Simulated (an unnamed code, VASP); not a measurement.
# TiS2: VASP beside the unnamed code

Wanted: the spread between two codes on one cell, functional and k mesh. The cell is taken from a series of runs on this material, whose earlier steps may have relaxed, scaled, displaced or heated it; both programs get it as it stands.

Main program and level: unnamed code; plane waves, with VASP 6.6.1 beside it; LDA.

**1. Starting point**

It takes space group P-3m1 (No. 164, trigonal). Conventional cell: a = 3.315 Å, b = 3.315 Å, c = 5.447 Å, α = 90.00°, β = 90.00°, γ = 120.00°. Nearest to Ti lie 6 S at 2.38 Å. Nearest to S lie 3 Ti at 2.38 Å. Farther neighbours and most contacts between anions are not listed.

**2. VASP: zone-centre phonons, LDA**

Second derivatives magnify differences that forces hide, and they need a tight electronic threshold.

Lines of VASP's logs that name or quote its potential files are left out.

File INCAR:

```
SYSTEM = TiS2
PREC = Accurate
ENCUT = 500
EDIFF = 1E-08
NELM = 120
ISMEAR = 1
SIGMA = 0.2
LREAL = .FALSE.
ALGO = Normal
GGA = CA
NBANDS = 18
LASPH = .TRUE.
LORBIT = 11
LWAVE = .FALSE.
LCHARG = .FALSE.
ISIF = 2
IBRION = 8
GGA_COMPAT = .FALSE.
KPAR = 2
```

File POSCAR:

```
TiS2
1.0
    3.3148900082      0.0000000000      0.0000000000
   -1.6574450041      2.8707789579      0.0000000000
    0.0000000000      0.0000000000      5.4465300530
Ti S
1 2
Direct
    0.0000000000      0.0000000000      0.0000000000
    0.3333333333      0.6666666667      0.2609395387
    0.6666666667      0.3333333333      0.7390604613
```

File KPOINTS:

```
Automatic mesh
0
Gamma
15 15 8
0 0 0
```

PAW data sets: Ti_sv and S (LDA family, release 64).

Command:

```bash
$ mpirun -np 2 vasp_std
```

Numbers of over 12 decimals in the logs are rounded to 6 here.

Output:

```text
[banner, memory and clock lines left out]
running    2 mpi-ranks, on    1 nodes
 distrk:  each k-point on    1 cores,    2 groups
 distr:  one band on    1 cores,    1 groups

 POSCAR found type information on POSCAR TiS
 POSCAR found :  2 types and       3 ions
 LDA part: xc-table for (Slater(with rela. corr.)+CA(PZ))
 , standard interpolation
 POSCAR, INCAR and KPOINTS ok, starting setup
 FFT: planning ... GRIDC
 FFT: planning ... GRID_SOFT
 FFT: planning ... GRID
 WAVECAR not read
 entering main loop
       N       E                     dE             d eps       ncg     rms          rms(c)
DAV:   1     0.204337672949E+03    0.20434E+03   -0.11604E+04  6912   0.133E+03
DAV:   2    -0.473725319849E+01   -0.20907E+03   -0.20343E+03  7230   0.351E+02
DAV:   3    -0.246038462307E+02   -0.19867E+02   -0.19354E+02  9926   0.101E+02
DAV:   4    -0.253364744551E+02   -0.73263E+00   -0.73101E+00  9078   0.184E+01
DAV:   5    -0.253598799055E+02   -0.23405E-01   -0.23400E-01 10212   0.309E+00    0.152E+01
DAV:   6    -0.231456546381E+02    0.22142E+01   -0.29449E+01  8522   0.460E+01    0.106E+01
DAV:   7    -0.222857237847E+02    0.85993E+00   -0.15610E+01  8858   0.300E+01    0.613E+00
DAV:   8    -0.220713713553E+02    0.21435E+00   -0.25504E+00  8254   0.131E+01    0.230E+00
DAV:   9    -0.220283213307E+02    0.43050E-01   -0.32204E-01  8528   0.477E+00    0.577E-01
DAV:  10    -0.220283020525E+02    0.19278E-04   -0.15005E-02  7966   0.105E+00    0.300E-01
DAV:  11    -0.220292962869E+02   -0.99423E-03   -0.78068E-03 10080   0.635E-01    0.289E-01
DAV:  12    -0.220283156807E+02    0.98061E-03   -0.36149E-03  9534   0.427E-01    0.852E-02
DAV:  13    -0.220282991935E+02    0.16487E-04   -0.17294E-04  8318   0.110E-01    0.410E-02
DAV:  14    -0.220282908051E+02    0.83884E-05   -0.41912E-05  8788   0.397E-02    0.908E-03
DAV:  15    -0.220282907191E+02    0.85960E-07   -0.18133E-06  9938   0.890E-03    0.707E-03
DAV:  16    -0.220282905459E+02    0.17326E-06   -0.49138E-07  8438   0.366E-03    0.104E-03
DAV:  17    -0.220282905408E+02    0.50513E-08   -0.83773E-08  9074   0.163E-03
   1 F= -.22028291E+02 E0= -.22028913E+02  d E =0.186724E-02
 Linear response reoptimize wavefunctions to high precision
DAV:   1    -0.220282905438E+02   -0.29645E-08   -0.13195E-08  7804   0.781E-04
DAV:   2    -0.220282905438E+02   -0.68212E-11   -0.28608E-10  4212   0.151E-04
 Linear response DOF=           4
 Linear response progress:
  Degree of freedom:   1/  4
       N       E                     dE             d eps       ncg     rms          rms(c)
RMM:   1    -0.702633625478E+00   -0.70263E+00    0.14085E+01 17624   0.128E+02
RMM:   2    -0.674577614233E+00    0.28056E-01   -0.28897E-01 29945   0.454E+00    0.239E-01
RMM:   3    -0.672076090162E+00    0.25015E-02   -0.24537E-02 35201   0.104E+00    0.120E-01
RMM:   4    -0.672245711876E+00   -0.16962E-03   -0.14912E-02 40967   0.491E-01    0.343E-02
RMM:   5    -0.673425809769E+00   -0.11801E-02   -0.10336E-03 42009   0.174E-01    0.117E-02
RMM:   6    -0.673786313801E+00   -0.36050E-03   -0.32318E-04 44425   0.773E-02    0.458E-03
RMM:   7    -0.673870710932E+00   -0.84397E-04   -0.63885E-05 44034   0.356E-02    0.288E-03
RMM:   8    -0.673959139500E+00   -0.88429E-04   -0.32300E-05 44076   0.189E-02    0.669E-04
RMM:   9    -0.673975846262E+00   -0.16707E-04   -0.13316E-05 45989   0.103E-02    0.235E-04
RMM:  10    -0.673974915318E+00    0.93094E-06   -0.81029E-06 46951   0.625E-03    0.156E-04
RMM:  11    -0.673976888721E+00   -0.19734E-05   -0.57432E-06 45912   0.413E-03    0.109E-04
RMM:  12    -0.673980065728E+00   -0.31770E-05   -0.37687E-06 45120   0.298E-03    0.363E-05
RMM:  13    -0.673979392970E+00    0.67276E-06   -0.26700E-06 47095   0.227E-03    0.409E-05
RMM:  14    -0.673980205994E+00   -0.81302E-06   -0.17813E-06 44798   0.183E-03    0.330E-05
RMM:  15    -0.673979927749E+00    0.27824E-06   -0.14348E-06 45807   0.155E-03    0.745E-05
RMM:  16    -0.673980534112E+00   -0.60636E-06   -0.80201E-07 41316   0.135E-03    0.422E-05
RMM:  17    -0.673980344966E+00    0.18915E-06   -0.42109E-07 45883   0.118E-03    0.421E-05
RMM:  18    -0.673980424711E+00   -0.79745E-07   -0.31425E-07 47389   0.105E-03    0.507E-05
RMM:  19    -0.673980534707E+00   -0.11000E-06   -0.95444E-08 47148   0.940E-04    0.605E-05
RMM:  20    -0.673980578219E+00   -0.43512E-07    0.45882E-08 46578   0.850E-04    0.677E-05
RMM:  21    -0.673980816807E+00   -0.23859E-06    0.15820E-07 38362   0.786E-04    0.590E-05
 first order change of Fermi-energy  -0.18437E-03
 force on displaced ion       1 direction 1 :  -3.958   0.000   0.000
 Linear response progress:
  Degree of freedom:   2/  4
       N       E                     dE             d eps       ncg     rms          rms(c)
RMM:   1    -0.758092574350E+00   -0.75809E+00    0.17935E+01  6925   0.129E+02
RMM:   2    -0.728102769814E+00    0.29990E-01   -0.27479E-01 11535   0.425E+00    0.257E-01
RMM:   3    -0.725581128060E+00    0.25216E-02   -0.28499E-02 13586   0.102E+00    0.141E-01
RMM:   4    -0.725966174315E+00   -0.38505E-03   -0.18008E-02 15703   0.476E-01    0.812E-02
RMM:   5    -0.727047310924E+00   -0.10811E-02   -0.92290E-04 15887   0.164E-01    0.236E-02
RMM:   6    -0.727382291574E+00   -0.33498E-03   -0.33996E-04 16683   0.739E-02    0.805E-03
RMM:   7    -0.727498603625E+00   -0.11631E-03   -0.60573E-05 15928   0.347E-02    0.408E-03
RMM:   8    -0.727551327351E+00   -0.52724E-04   -0.39667E-05 16298   0.198E-02    0.156E-03
RMM:   9    -0.727573450686E+00   -0.22123E-04   -0.26110E-05 17507   0.118E-02    0.436E-04
RMM:  10    -0.727576670629E+00   -0.32199E-05   -0.17103E-05 17897   0.761E-03    0.341E-04
RMM:  11    -0.727582700142E+00   -0.60295E-05   -0.17354E-05 16877   0.566E-03    0.184E-04
RMM:  12    -0.727583892120E+00   -0.11920E-05   -0.10680E-05 17787   0.433E-03    0.182E-04
RMM:  13    -0.727584160778E+00   -0.26866E-06   -0.87826E-06 18280   0.354E-03    0.287E-04
RMM:  14    -0.727583288708E+00    0.87207E-06   -0.73352E-06 17232   0.301E-03    0.470E-04
RMM:  15    -0.727582597799E+00    0.69091E-06   -0.73165E-06 16385   0.265E-03    0.698E-04
RMM:  16    -0.727583366456E+00   -0.76866E-06   -0.89007E-06 15764   0.234E-03    0.659E-04
RMM:  17    -0.727583439195E+00   -0.72739E-07   -0.77679E-06 17368   0.206E-03    0.768E-04
RMM:  18    -0.727584003804E+00   -0.56461E-06   -0.81675E-06 15435   0.188E-03    0.716E-04
 first order change of Fermi-energy   0.56474E-03
 force on displaced ion       1 direction 3 :  -0.000   0.000 -15.264
 Linear response progress:
  Degree of freedom:   3/  4
       N       E                     dE             d eps       ncg     rms          rms(c)
RMM:   1    -0.114220965971E+00   -0.11422E+00   -0.17418E-01 80067   0.199E+00
RMM:   2    -0.969035415946E-01    0.17317E-01   -0.95585E-03 61813   0.631E-01    0.115E-01
RMM:   3    -0.974047480127E-01   -0.50121E-03   -0.12707E-03 69128   0.208E-01    0.527E-02
RMM:   4    -0.979168779119E-01   -0.51213E-03   -0.55854E-04 76213   0.106E-01    0.172E-02
RMM:   5    -0.980108522525E-01   -0.93974E-04   -0.12804E-04 83016   0.440E-02    0.105E-02
RMM:   6    -0.980170396336E-01   -0.61874E-05   -0.20944E-05 80741   0.183E-02    0.219E-03
RMM:   7    -0.980172843965E-01   -0.24476E-06   -0.14679E-05 83117   0.862E-03    0.118E-03
RMM:   8    -0.980187004219E-01   -0.14160E-05   -0.17763E-06 82456   0.431E-03    0.877E-04
RMM:   9    -0.980216156325E-01   -0.29152E-05   -0.52289E-06 85054   0.234E-03    0.263E-04
RMM:  10    -0.980201976528E-01    0.14180E-05    0.30387E-07 85453   0.125E-03    0.215E-04
RMM:  11    -0.980205292754E-01   -0.33162E-06   -0.35824E-06 85347   0.728E-04    0.589E-05
RMM:  12    -0.980204708019E-01    0.58474E-07   -0.22128E-07 87010   0.429E-04    0.297E-05
RMM:  13    -0.980205643681E-01   -0.93566E-07   -0.10540E-06 85931   0.279E-04    0.100E-05
RMM:  14    -0.980205799474E-01   -0.15579E-07   -0.18053E-07 87525   0.200E-04    0.499E-06
[...]
RMM:  23    -0.980205946481E-01    0.36387E-08   -0.23723E-07 65112   0.110E-04    0.241E-07
RMM:  24    -0.980205967378E-01   -0.20897E-08   -0.15024E-07 62956   0.110E-04    0.354E-07
RMM:  25    -0.980205953781E-01    0.13597E-08   -0.22703E-07 61729   0.110E-04    0.178E-07
RMM:  26    -0.980205964032E-01   -0.10252E-08   -0.12502E-07 60939   0.110E-04    0.283E-07
RMM:  27    -0.980205952990E-01    0.11042E-08   -0.25755E-07 60765   0.110E-04    0.119E-07
RMM:  28    -0.980205955840E-01   -0.28501E-09   -0.14702E-07 60576   0.110E-04    0.261E-07
RMM:  29    -0.980205967262E-01   -0.11422E-08   -0.24475E-07 59906   0.110E-04    0.234E-07
RMM:  30    -0.980205959358E-01    0.79040E-09   -0.85166E-08 59434   0.110E-04    0.322E-07
 first order change of Fermi-energy   0.40215E-04
 force on displaced ion       2 direction 1 :  -4.605   0.001   0.000
 Linear response progress:
  Degree of freedom:   4/  4
       N       E                     dE             d eps       ncg     rms          rms(c)
RMM:   1    -0.144469164423E+00   -0.14447E+00   -0.17061E-01 17028   0.211E+00
RMM:   2    -0.124649033538E+00    0.19820E-01   -0.94514E-03 13789   0.620E-01    0.181E-01
RMM:   3    -0.125089410432E+00   -0.44038E-03   -0.13409E-03 13111   0.256E-01    0.128E-01
RMM:   4    -0.125199500331E+00   -0.11009E-03   -0.73380E-04 14028   0.188E-01    0.691E-02
RMM:   5    -0.125436603475E+00   -0.23710E-03   -0.28071E-04 15387   0.857E-02    0.254E-02
RMM:   6    -0.125502742538E+00   -0.66139E-04   -0.84090E-05 17296   0.420E-02    0.125E-02
RMM:   7    -0.125483992254E+00    0.18750E-04   -0.16994E-05 15207   0.228E-02    0.251E-03
RMM:   8    -0.125492837427E+00   -0.88452E-05   -0.15453E-05 17358   0.106E-02    0.287E-03
RMM:   9    -0.125494971176E+00   -0.21337E-05   -0.24712E-06 17177   0.467E-03    0.221E-03
RMM:  10    -0.125496455487E+00   -0.14843E-05   -0.47275E-06 16121   0.348E-03    0.804E-04
RMM:  11    -0.125495237992E+00    0.12175E-05    0.43881E-07 16711   0.187E-03    0.102E-03
RMM:  12    -0.125495402521E+00   -0.16453E-06   -0.36522E-06 16046   0.124E-03    0.466E-04
RMM:  13    -0.125495341386E+00    0.61135E-07   -0.12851E-06 17314   0.686E-04    0.293E-04
RMM:  14    -0.125495314236E+00    0.27150E-07   -0.13303E-06 17831   0.377E-04    0.155E-04
RMM:  15    -0.125495201893E+00    0.11234E-06   -0.54388E-07 17035   0.244E-04    0.556E-05
RMM:  16    -0.125495247258E+00   -0.45364E-07   -0.74808E-07 17527   0.174E-04    0.430E-05
RMM:  17    -0.125495216376E+00    0.30881E-07   -0.52516E-08 17186   0.147E-04    0.946E-06
RMM:  18    -0.125495224391E+00   -0.80143E-08   -0.44685E-07 17726   0.128E-04    0.693E-06
RMM:  19    -0.125495218262E+00    0.61288E-08   -0.20749E-07 17701   0.118E-04    0.441E-06
RMM:  20    -0.125495220409E+00   -0.21468E-08   -0.39660E-07 16829   0.113E-04    0.241E-06
RMM:  21    -0.125495217968E+00    0.24411E-08   -0.98955E-08 16111   0.111E-04    0.189E-06
 first order change of Fermi-energy   0.22477E-01
 force on displaced ion       2 direction 3 :   0.000  -0.000 -10.729
 Linear response finished
```

From OUTCAR (step 2):

```text
ion  position               nearest neighbor table
   1  0.000  0.000  0.000-   2 2.38   3 2.38   3 2.38   2 2.38   3 2.38   2 2.38
   2  0.333  0.667  0.261-   1 2.38   1 2.38   1 2.38
   3  0.667  0.333  0.739-   1 2.38   1 2.38   1 2.38

  LATTYP: Found a hexagonal cell.
 ALAT       =     3.3148900082
 C/A-ratio  =     1.6430500075

 Subroutine GETGRP returns: Found 12 space group operations
 (whereof 12 operations were pure point group operations)

The static configuration has the point symmetry D_3d.

 Found    192 irreducible k-points:

   k-points           NKPTS =    192   k-points in BZ     NKDIM =    192   number of bands    NBANDS=     18

   dimension x,y,z NGX =    24 NGY =   24 NGZ =   40
   dimension x,y,z NGXF=    48 NGYF=   48 NGZF=   80

   ENCUT  =  500.0 eV  36.75 Ry    6.06 a.u.   6.04  6.04  9.93*2*pi/ulx,y,z

   NELECT =      24.0000    total number of electrons

 k-points in reciprocal lattice and weights: Automatic mesh
   0.00000000  0.00000000  0.00000000       0.001
   0.06666667  0.00000000  0.00000000       0.003
   0.13333333  0.00000000  0.00000000       0.003
   0.20000000  0.00000000  0.00000000       0.003
   0.26666667  0.00000000  0.00000000       0.003
   0.33333333  0.00000000  0.00000000       0.003
   0.40000000  0.00000000  0.00000000       0.003
   0.46666667  0.00000000  0.00000000       0.003
   0.06666667  0.06666667  0.00000000       0.003
[...]
0.33333333  0.26666667  0.50000000       0.007
   0.33333333  0.33333333  0.50000000       0.001

 average (electrostatic) potential at core
       1 -74.9069       2 -85.2519       3 -85.2519

  Total        0.0073472      0.0073472      0.0278825      0.0000000     -0.0000000     -0.0000000
  in kB        0.2271139      0.2271139      0.8618923      0.0000000     -0.0000000     -0.0000000
  external PRESSURE =       0.4387067 kB  Pullay stress =       0.0000000 kB

  energy-cutoff  :      500.00
  volume of cell :       51.83
      direct lattice vectors                 reciprocal lattice vectors
     3.314890008  0.000000000  0.000000000     0.301669135  0.174168756  0.000000000
    -1.657445004  2.870778958  0.000000000     0.000000000  0.348337512  0.000000000
     0.000000000  0.000000000  5.446530053     0.000000000  0.000000000  0.183603136

 POSITION                                       TOTAL-FORCE (eV/Angst)
 -----------------------------------------------------------------------------------
      0.00000      0.00000      0.00000        -0.000000      0.000000      0.000000
     -0.00000      1.91385      1.42122        -0.000000      0.000000      0.016082
      1.65745      0.95693      4.02532         0.000000     -0.000000     -0.016082
 -----------------------------------------------------------------------------------
    total drift:                               -0.000000      0.000000      0.000000

 Eigenvectors and eigenvalues of the dynamical matrix
 ----------------------------------------------------

   1 f  =   11.653123 THz    73.218730 2PiTHz  388.706334 cm-1    48.193422 meV
             X         Y         Z           dx          dy          dz
      0.000000  0.000000  0.000000    -0.000000   -0.000000   -0.757467
     -0.000000  1.913853  1.421215    -0.000000   -0.000000    0.461651
      1.657445  0.956926  4.025315     0.000000   -0.000000    0.461651

   2 f  =   10.279092 THz    64.585441 2PiTHz  342.873610 cm-1    42.510891 meV
             X         Y         Z           dx          dy          dz
      0.000000  0.000000  0.000000    -0.000000   -0.000000    0.000000
     -0.000000  1.913853  1.421215    -0.000000   -0.000000    0.707107
      1.657445  0.956926  4.025315     0.000000   -0.000000   -0.707107

   3 f  =    7.439656 THz    46.744738 2PiTHz  248.160218 cm-1    30.767932 meV
             X         Y         Z           dx          dy          dz
      0.000000  0.000000  0.000000     0.000000   -0.000000    0.000000
     -0.000000  1.913853  1.421215     0.000008    0.707107    0.000000
      1.657445  0.956926  4.025315    -0.000008   -0.707107    0.000000

   4 f  =    7.439656 THz    46.744738 2PiTHz  248.160218 cm-1    30.767932 meV
             X         Y         Z           dx          dy          dz
      0.000000  0.000000  0.000000     0.000000    0.000000   -0.000000
     -0.000000  1.913853  1.421215    -0.707107    0.000008    0.000000
      1.657445  0.956926  4.025315     0.707107   -0.000008    0.000000

   5 f  =    5.920532 THz    37.199801 2PiTHz  197.487698 cm-1    24.485343 meV
             X         Y         Z           dx          dy          dz
      0.000000  0.000000  0.000000    -0.000002    0.759175    0.000000
     -0.000000  1.913853  1.421215     0.000001   -0.460246   -0.000000
      1.657445  0.956926  4.025315     0.000001   -0.460246    0.000000

   6 f  =    5.920532 THz    37.199801 2PiTHz  197.487698 cm-1    24.485343 meV
             X         Y         Z           dx          dy          dz
      0.000000  0.000000  0.000000    -0.759175   -0.000002    0.000000
     -0.000000  1.913853  1.421215     0.460246    0.000001    0.000000
      1.657445  0.956926  4.025315     0.460246    0.000001    0.000000

   7 f/i=    0.014261 THz     0.089608 2PiTHz    0.475712 cm-1     0.058981 meV
             X         Y         Z           dx          dy          dz
      0.000000  0.000000  0.000000    -0.000000    0.000000   -0.652873
     -0.000000  1.913853  1.421215    -0.000000    0.000000   -0.535610
      1.657445  0.956926  4.025315    -0.000000    0.000000   -0.535610

   8 f/i=    0.022759 THz     0.142997 2PiTHz    0.759147 cm-1     0.094122 meV
             X         Y         Z           dx          dy          dz
      0.000000  0.000000  0.000000    -0.644757    0.089116    0.000000
     -0.000000  1.913853  1.421215    -0.531763    0.073499    0.000000
      1.657445  0.956926  4.025315    -0.531763    0.073499    0.000000

   9 f/i=    0.022759 THz     0.142997 2PiTHz    0.759147 cm-1     0.094122 meV
             X         Y         Z           dx          dy          dz
      0.000000  0.000000  0.000000    -0.089116   -0.644757   -0.000000
     -0.000000  1.913853  1.421215    -0.073499   -0.531763   -0.000000
      1.657445  0.956926  4.025315    -0.073499   -0.531763   -0.000000

 ELASTIC MODULI CONTR FROM IONIC RELAXATION (kBar)
 Direction    XX          YY          ZZ          XY          YZ          ZX
 --------------------------------------------------------------------------------
 XX        -454.6264   -307.3861   -688.9835      0.0000    245.5706     -0.0000
 YY        -307.3861   -454.6264   -688.9835     -0.0000   -245.5706      0.0000
 ZZ        -688.9835   -688.9835  -1245.9067      0.0000      0.0000     -0.0000
 XY           0.0000     -0.0000      0.0000    -73.6201     -0.0000    216.4333
 YZ         245.5706   -245.5706      0.0000     -0.0000   -819.1362      0.0000
 ZX          -0.0000      0.0000     -0.0000    216.4333      0.0000   -636.2849
 --------------------------------------------------------------------------------
```

This run has no spin polarisation, so a moment on Ti, if there is one, isn't seen.

(Part 1 of 2 ends here.)

[Lines on the potential files, build, host, timing and source positions are cut from VASP's logs without a mark.]

[Logs are printed without paths, hosts, clocks, repeated set-up lines and the standing remarks that a program may print on its own settings, such as how far it seeks lower states.]

[Hosts, paths, dates, database ids (printed as entryN), source tags and the programs' standing remarks are cut or masked in the printed files.]

[VASP runs that did not converge can be left out without a line of their own.]
